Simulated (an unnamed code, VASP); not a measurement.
# Sb2Se3 (Antimonselite) in two plane-wave programs, part 2 of 2

Wanted: the spread between two codes on one cell, functional and k mesh. The cell is taken from a series of runs on this material, whose earlier steps may have relaxed, scaled, displaced or heated it; both programs get it as it stands.

VASP 6.6.1 and the unnamed code.

So far: The structure; the unnamed code: single point, PBEsol.

## 3. VASP: single point, PBEsol

Level of this step: PBEsol; plane waves and PAW (Sb, Se) (VASP).

The same cell, functional and mesh now go to VASP, with its own data sets.

Lines of VASP's logs that name or quote its potential files are left out.

The input, INCAR:

```
SYSTEM = Sb2Se3
PREC = Accurate
ENCUT = 500
EDIFF = 1E-06
NELM = 120
ISMEAR = 0
SIGMA = 0.01
LREAL = .FALSE.
ALGO = Normal
GGA = PS
NBANDS = 76
LORBIT = 11
LWAVE = .FALSE.
LCHARG = .FALSE.
ISIF = 2
LASPH = .TRUE.
GGA_COMPAT = .FALSE.
EFERMI = MIDGAP
KPAR = 4
```

The input, POSCAR:

```
Sb2Se3
1.0
   11.7700000000      0.0000000000      0.0000000000
    0.0000000000      3.9620000000      0.0000000000
    0.0000000000      0.0000000000     11.6200000000
Sb Se
8 12
Direct
    0.0305000000      0.2500000000      0.3280000000
    0.9695000000      0.7500000000      0.6720000000
    0.4695000000      0.7500000000      0.8280000000
    0.5305000000      0.2500000000      0.1720000000
    0.1478000000      0.7500000000      0.0397000000
    0.8522000000      0.2500000000      0.9603000000
    0.3522000000      0.2500000000      0.5397000000
    0.6478000000      0.7500000000      0.4603000000
    0.0534000000      0.2500000000      0.8732000000
    0.9466000000      0.7500000000      0.1268000000
    0.4466000000      0.7500000000      0.3732000000
    0.5534000000      0.2500000000      0.6268000000
    0.1302000000      0.7500000000      0.4434000000
    0.8698000000      0.2500000000      0.5566000000
    0.3698000000      0.2500000000      0.9434000000
    0.6302000000      0.7500000000      0.0566000000
    0.2132000000      0.2500000000      0.1935000000
    0.7868000000      0.7500000000      0.8065000000
    0.2868000000      0.7500000000      0.6935000000
    0.7132000000      0.2500000000      0.3065000000
```

The input, KPOINTS:

```
Automatic mesh
0
Gamma
2 6 2
0 0 0
```

PAW data sets: Sb and Se (PBE family, release 64).

The run is started by

```bash
mpirun -np 4 vasp_std
```

Numbers of over 12 decimals in the logs are rounded to 6 here.

The program printed:

```text
[banner, memory and clock lines left out]
running    4 mpi-ranks, on    1 nodes
 distrk:  each k-point on    1 cores,    4 groups
 distr:  one band on    1 cores,    1 groups

 POSCAR found type information on POSCAR SbSe
 POSCAR found :  2 types and      20 ions
|                                                                             |
|               ----> ADVICE to this user running VASP <----                  |
|                                                                             |
|     You have a (more or less) 'large supercell' and for larger cells it     |
|     might be more efficient to use real-space projection operators.         |
|     Therefore, try LREAL= Auto in the INCAR file.                           |
|     Mind: For very accurate calculation, you might also keep the            |
|     reciprocal projection scheme (i.e. LREAL=.FALSE.).                      |
|                                                                             |

|                                                                             |
|               ----> ADVICE to this user running VASP <----                  |
|                                                                             |
|     You enforced a specific xc type in the INCAR file but a different       |
|     [... a line on the potential file left out ...]
|     I HOPE YOU KNOW WHAT YOU ARE DOING!                                     |
|                                                                             |

 LDA part: xc-table for (Slater+PW92), standard interpolation
 POSCAR, INCAR and KPOINTS ok, starting setup
 FFT: planning ... GRIDC
 FFT: planning ... GRID_SOFT
 FFT: planning ... GRID
 WAVECAR not read
 entering main loop
       N       E                     dE             d eps       ncg     rms          rms(c)
DAV:   1     0.655869168194E+03    0.65587E+03   -0.40525E+04  2432   0.118E+03
DAV:   2    -0.133757864577E+02   -0.66924E+03   -0.63743E+03  2928   0.202E+02
DAV:   3    -0.878671662867E+02   -0.74491E+02   -0.72800E+02  2952   0.736E+01
DAV:   4    -0.898182666874E+02   -0.19511E+01   -0.19274E+01  2968   0.123E+01
DAV:   5    -0.898700309693E+02   -0.51764E-01   -0.51643E-01  3088   0.191E+00    0.124E+01
DAV:   6    -0.877998191859E+02    0.20702E+01   -0.34087E+00  2736   0.491E+00    0.821E+00
DAV:   7    -0.877356604823E+02    0.64159E-01   -0.13065E+00  2912   0.268E+00    0.235E+00
DAV:   8    -0.877130316157E+02    0.22629E-01   -0.90902E-02  2864   0.910E-01    0.105E+00
DAV:   9    -0.877127793932E+02    0.25222E-03   -0.18940E-02  2872   0.426E-01    0.203E-01
DAV:  10    -0.877128366569E+02   -0.57264E-04   -0.11457E-03  2952   0.120E-01    0.902E-02
DAV:  11    -0.877130212385E+02   -0.18458E-03   -0.38242E-04  3044   0.551E-02    0.375E-02
DAV:  12    -0.877130535954E+02   -0.32357E-04   -0.48516E-05  3064   0.243E-02    0.152E-02
DAV:  13    -0.877130756048E+02   -0.22009E-04   -0.27309E-05  2696   0.150E-02    0.957E-03
DAV:  14    -0.877130778719E+02   -0.22671E-05   -0.20272E-06  2248   0.421E-03    0.374E-03
DAV:  15    -0.877130788099E+02   -0.93802E-06   -0.13110E-06  1916   0.321E-03
   1 F= -.87713079E+02 E0= -.87713079E+02  d E =0.000000E+00
```

Hardware: 4 MPI ranks of Intel Xeon Platinum 8259CL at 2.50GHz (Skylake/Cascade Lake), shared host.

From OUTCAR (step 3):

```text
ion  position               nearest neighbor table
   1  0.031  0.250  0.328-  17 2.66  13 2.66  13 2.66  10 3.22  10 3.22  14 3.26
   2  0.969  0.750  0.672-  18 2.66  14 2.66  14 2.66   9 3.22   9 3.22  13 3.26
   3  0.469  0.750  0.828-  19 2.66  15 2.66  15 2.66  12 3.22  12 3.22  16 3.26
   4  0.531  0.250  0.172-  20 2.66  16 2.66  16 2.66  11 3.22  11 3.22  15 3.26
   5  0.148  0.750  0.040-  10 2.58  17 2.78  17 2.78   9 2.98   9 2.98
   6  0.852  0.250  0.960-   9 2.58  18 2.78  18 2.78  10 2.98  10 2.98
   7  0.352  0.250  0.540-  12 2.58  19 2.78  19 2.78  11 2.98  11 2.98
   8  0.648  0.750  0.460-  11 2.58  20 2.78  20 2.78  12 2.98  12 2.98
   9  0.053  0.250  0.873-   6 2.58   5 2.98   5 2.98   2 3.22   2 3.22
  10  0.947  0.750  0.127-   5 2.58   6 2.98   6 2.98   1 3.22   1 3.22
  11  0.447  0.750  0.373-   8 2.58   7 2.98   7 2.98   4 3.22   4 3.22
  12  0.553  0.250  0.627-   7 2.58   8 2.98   8 2.98   3 3.22   3 3.22
  13  0.130  0.750  0.443-   1 2.66   1 2.66   2 3.26
  14  0.870  0.250  0.557-   2 2.66   2 2.66   1 3.26
  15  0.370  0.250  0.943-   3 2.66   3 2.66   4 3.26
  16  0.630  0.750  0.057-   4 2.66   4 2.66   3 3.26
  17  0.213  0.250  0.194-   1 2.66   5 2.78   5 2.78
  18  0.787  0.750  0.806-   2 2.66   6 2.78   6 2.78
  19  0.287  0.750  0.694-   3 2.66   7 2.78   7 2.78
  20  0.713  0.250  0.306-   4 2.66   8 2.78   8 2.78

  LATTYP: Found a simple orthorhombic cell.
 ALAT       =     3.9620000000
 B/A-ratio  =     2.9328621908
 C/A-ratio  =     2.9707218576

 Subroutine GETGRP returns: Found  8 space group operations
 (whereof  2 operations were pure point group operations)

The static configuration has the point symmetry S_2 .
 The point group associated with its full space group is D_2h.

 Found     16 irreducible k-points:

   k-points           NKPTS =     16   k-points in BZ     NKDIM =     16   number of bands    NBANDS=     76

   dimension x,y,z NGX =    90 NGY =   30 NGZ =   90
   dimension x,y,z NGXF=   180 NGYF=   60 NGZF=  180

   ENCUT  =  500.0 eV  36.75 Ry    6.06 a.u.  21.46  7.22 21.19*2*pi/ulx,y,z

   NELECT =     112.0000    total number of electrons

 k-points in reciprocal lattice and weights: Automatic mesh
   0.00000000  0.00000000  0.00000000       0.042
   0.50000000  0.00000000  0.00000000       0.042
   0.00000000  0.16666667  0.00000000       0.083
   0.50000000  0.16666667  0.00000000       0.083
   0.00000000  0.33333333  0.00000000       0.083
   0.50000000  0.33333333  0.00000000       0.083
   0.00000000  0.50000000  0.00000000       0.042
   0.50000000  0.50000000  0.00000000       0.042
   0.00000000  0.00000000  0.50000000       0.042
[...]
0.00000000  0.50000000  0.50000000       0.042
   0.50000000  0.50000000  0.50000000       0.042

 average (electrostatic) potential at core
       1 -88.2138       2 -88.2138       3 -88.2138       4 -88.2138       5 -88.1293
       6 -88.1293       7 -88.1293       8 -88.1293       9 -53.1733      10 -53.1733
      11 -53.1733      12 -53.1733      13 -53.2169      14 -53.2169      15 -53.2169
      16 -53.2169      17 -53.3261      18 -53.3261      19 -53.3261      20 -53.3261

 E-fermi :   4.9543

 k-point     1 :       0.0000    0.0000    0.0000
  band No.  band energies     occupation
    ...
     52       3.9938      2.00000
     53       4.1722      2.00000
     54       4.3098      2.00000
     55       4.3548      2.00000
     56       4.4090      2.00000
     57       5.5480      0.00000
     58       5.6329      0.00000
     59       5.7836      0.00000
     60       5.8922      0.00000
     61       6.2810      0.00000
    ...

 k-point     2 :       0.5000    0.0000    0.0000
  band No.  band energies     occupation
    ...
     52       4.0303      2.00000
     53       4.2619      2.00000
     54       4.2619      2.00000
     55       4.4807      2.00000
     56       4.4807      2.00000
     57       5.5933      0.00000
     58       5.5933      0.00000
     59       5.8439      0.00000
     60       5.8439      0.00000
     61       6.2915      0.00000
    ...

 k-point     3 :       0.0000    0.1667    0.0000
  band No.  band energies     occupation
    ...
     52       3.8838      2.00000
     53       4.1427      2.00000
     54       4.2823      2.00000
     55       4.3218      2.00000
     56       4.3302      2.00000
     57       5.7013      0.00000
     58       5.8784      0.00000
     59       6.1921      0.00000
     60       6.4755      0.00000
     61       6.5834      0.00000
    ...

  Total        3.7017888      1.9252798      0.5525902      0.0000000      0.0000000      0.0000000
  in kB       10.9452368      5.6925567      1.6338670      0.0000000      0.0000000      0.0000000
  external PRESSURE =       6.0905535 kB  Pullay stress =       0.0000000 kB

  energy-cutoff  :      500.00
  volume of cell :      541.87
      direct lattice vectors                 reciprocal lattice vectors
    11.770000000  0.000000000  0.000000000     0.084961767  0.000000000  0.000000000
     0.000000000  3.962000000  0.000000000     0.000000000  0.252397779  0.000000000
     0.000000000  0.000000000 11.620000000     0.000000000  0.000000000  0.086058520

 POSITION                                       TOTAL-FORCE (eV/Angst)
 -----------------------------------------------------------------------------------
      0.35899      0.99050      3.81136        -0.350210     -0.000000     -0.173615
     11.41101      2.97150      7.80864         0.350210     -0.000000      0.173615
      5.52601      2.97150      9.62136         0.350210     -0.000000     -0.173615
      6.24399      0.99050      1.99864        -0.350210     -0.000000      0.173615
      1.73961      2.97150      0.46131         0.150557     -0.000000     -0.312218
     10.03039      0.99050     11.15869        -0.150557      0.000000      0.312218
      4.14539      0.99050      6.27131        -0.150557      0.000000     -0.312218
      7.62461      2.97150      5.34869         0.150557     -0.000000      0.312218
      0.62852      0.99050     10.14658         0.261777      0.000000     -0.251552
     11.14148      2.97150      1.47342        -0.261777     -0.000000      0.251552
      5.25648      2.97150      4.33658        -0.261777     -0.000000     -0.251552
      6.51352      0.99050      7.28342         0.261777     -0.000000      0.251552
      1.53245      2.97150      5.15231         0.157308     -0.000000      0.253873
     10.23755      0.99050      6.46769        -0.157308      0.000000     -0.253873
      4.35255      0.99050     10.96231        -0.157308     -0.000000      0.253873
      7.41745      2.97150      0.65769         0.157308     -0.000000     -0.253873
      2.50936      0.99050      2.24847         0.196926     -0.000000      0.073595
      9.26064      2.97150      9.37153        -0.196926     -0.000000     -0.073595
      3.37564      2.97150      8.05847        -0.196926     -0.000000      0.073595
      8.39436      0.99050      3.56153         0.196926      0.000000     -0.073595
 -----------------------------------------------------------------------------------
    total drift:                               -0.000000     -0.000000     -0.000000

  FREE ENERGIE OF THE ION-ELECTRON SYSTEM (eV)
  ---------------------------------------------------
  free  energy   TOTEN  =       -87.7130788099 eV

  energy  without entropy=      -87.7130788099  energy(sigma->0) =      -87.71307881

 total charge
# of ion       s       p       d       tot
------------------------------------------
    1        1.287   0.955   0.060   2.302
    2        1.287   0.955   0.060   2.302
    3        1.287   0.955   0.060   2.302
    4        1.287   0.955   0.060   2.302
    5        1.289   0.953   0.064   2.306
    6        1.289   0.953   0.064   2.306
    7        1.289   0.953   0.064   2.306
    8        1.289   0.953   0.064   2.306
    9        1.484   2.286   0.031   3.801
   10        1.484   2.286   0.031   3.801
   11        1.484   2.286   0.031   3.801
   12        1.484   2.286   0.031   3.801
   13        1.484   2.287   0.029   3.799
   14        1.484   2.287   0.029   3.799
   15        1.484   2.287   0.029   3.799
   16        1.484   2.287   0.029   3.799
   17        1.489   2.278   0.032   3.799
   18        1.489   2.278   0.032   3.799
   19        1.489   2.278   0.032   3.799
   20        1.489   2.278   0.032   3.799
--------------------------------------------------
tot         28.131  35.031   0.864  64.026

[... 3 further parts left out ...]
```

The run ends at a pressure of 0.61 GPa, with forces up to 0.39 eV/Å.

## 4. Comparison

Known differences besides the potentials themselves: fixed occupations in the unnamed code, narrow Gaussian smearing in VASP; the data sets hold 312 valence electrons in the unnamed code (on its default PAW (the set named soft_2) files) and 112 in VASP; the cutoff is 420 eV in the unnamed code and 500 eV in VASP; the unnamed code makes its cores anew for this functional, VASP keeps those of its PBE data sets. Total energies have different zeros and are not compared.

The two programs side by side:

```csv
quantity,unnamed code,VASP,difference
pressure (GPa),0.46,0.61,-0.15
gap on the k mesh (eV),0.970,0.947,+0.023
```

Forces on 7 of the 20 atoms, those with the largest forces and the largest differences (eV/Å; atoms numbered as in POSCAR):

```csv
atom,"unnamed code x, y, z","VASP x, y, z"
Sb1,"-0.295, 0.000, -0.152","-0.350, 0.000, -0.174"
Sb2,"0.295, 0.000, 0.152","0.350, 0.000, 0.174"
Sb3,"0.295, 0.000, -0.152","0.350, 0.000, -0.174"
Sb4,"-0.295, 0.000, 0.152","-0.350, 0.000, 0.174"
Se10,"-0.219, 0.000, 0.227","-0.262, 0.000, 0.252"
Se11,"-0.219, 0.000, -0.227","-0.262, 0.000, -0.252"
Se12,"0.219, 0.000, 0.227","0.262, 0.000, 0.252"
```

The forces differ by 29 meV/Å r.m.s., which is 15.2 % of the r.m.s. force of 0.189 eV/Å (both taken over all components). A gap on the mesh is an upper bound, since the band edges may lie between its points.

## 5. Further runs

Further runs change the set-up of one program: the unnamed code's method, potentials or start, or VASP's data sets, cutoff or form of LDA. The table gives the unnamed code less VASP for each quantity, since a change that brings one quantity closer may part another.

```csv
run,r.m.s. force difference (meV/Å),pressure (GPa),gap on the k mesh (eV)
as above,29,-0.15,0.023
VASP with the data sets Sb and Se_sv_GW and a cutoff of 620 eV,16,0.81,0.018
```

## 6. Results

| Item | Value |
| --- | --- |
| r.m.s. force difference (single point, PBEsol) | 29 meV/Å |

**Reading.** The r.m.s. force difference is 29 meV/Å (single point, PBEsol), beyond the 12 meV/Å picked in this series as the mark of a large difference. The data sets hold unlike numbers of valence electrons (312 in the unnamed code and 112 in VASP), so part of the differences may come from the potentials. Single point, PBEsol, VASP with the data sets Sb and Se_sv_GW and a cutoff of 620 eV: r.m.s. force difference goes from 29 to 16 meV/Å; the difference in pressure goes from -0.15 to 0.81 GPa. How closely two codes agree says nothing of how well the functional describes the real material.

[Lines on the potential files, build, host, timing and source positions are cut from VASP's logs without a mark.]

[Logs are printed without paths, hosts, clocks, repeated set-up lines and the standing remarks that a program may print on its own settings, such as how far it seeks lower states.]

[Hosts, paths, dates, database ids (printed as entryN), source tags and the programs' standing remarks are cut or masked in the printed files.]

[VASP runs that did not converge can be left out without a line of their own.]
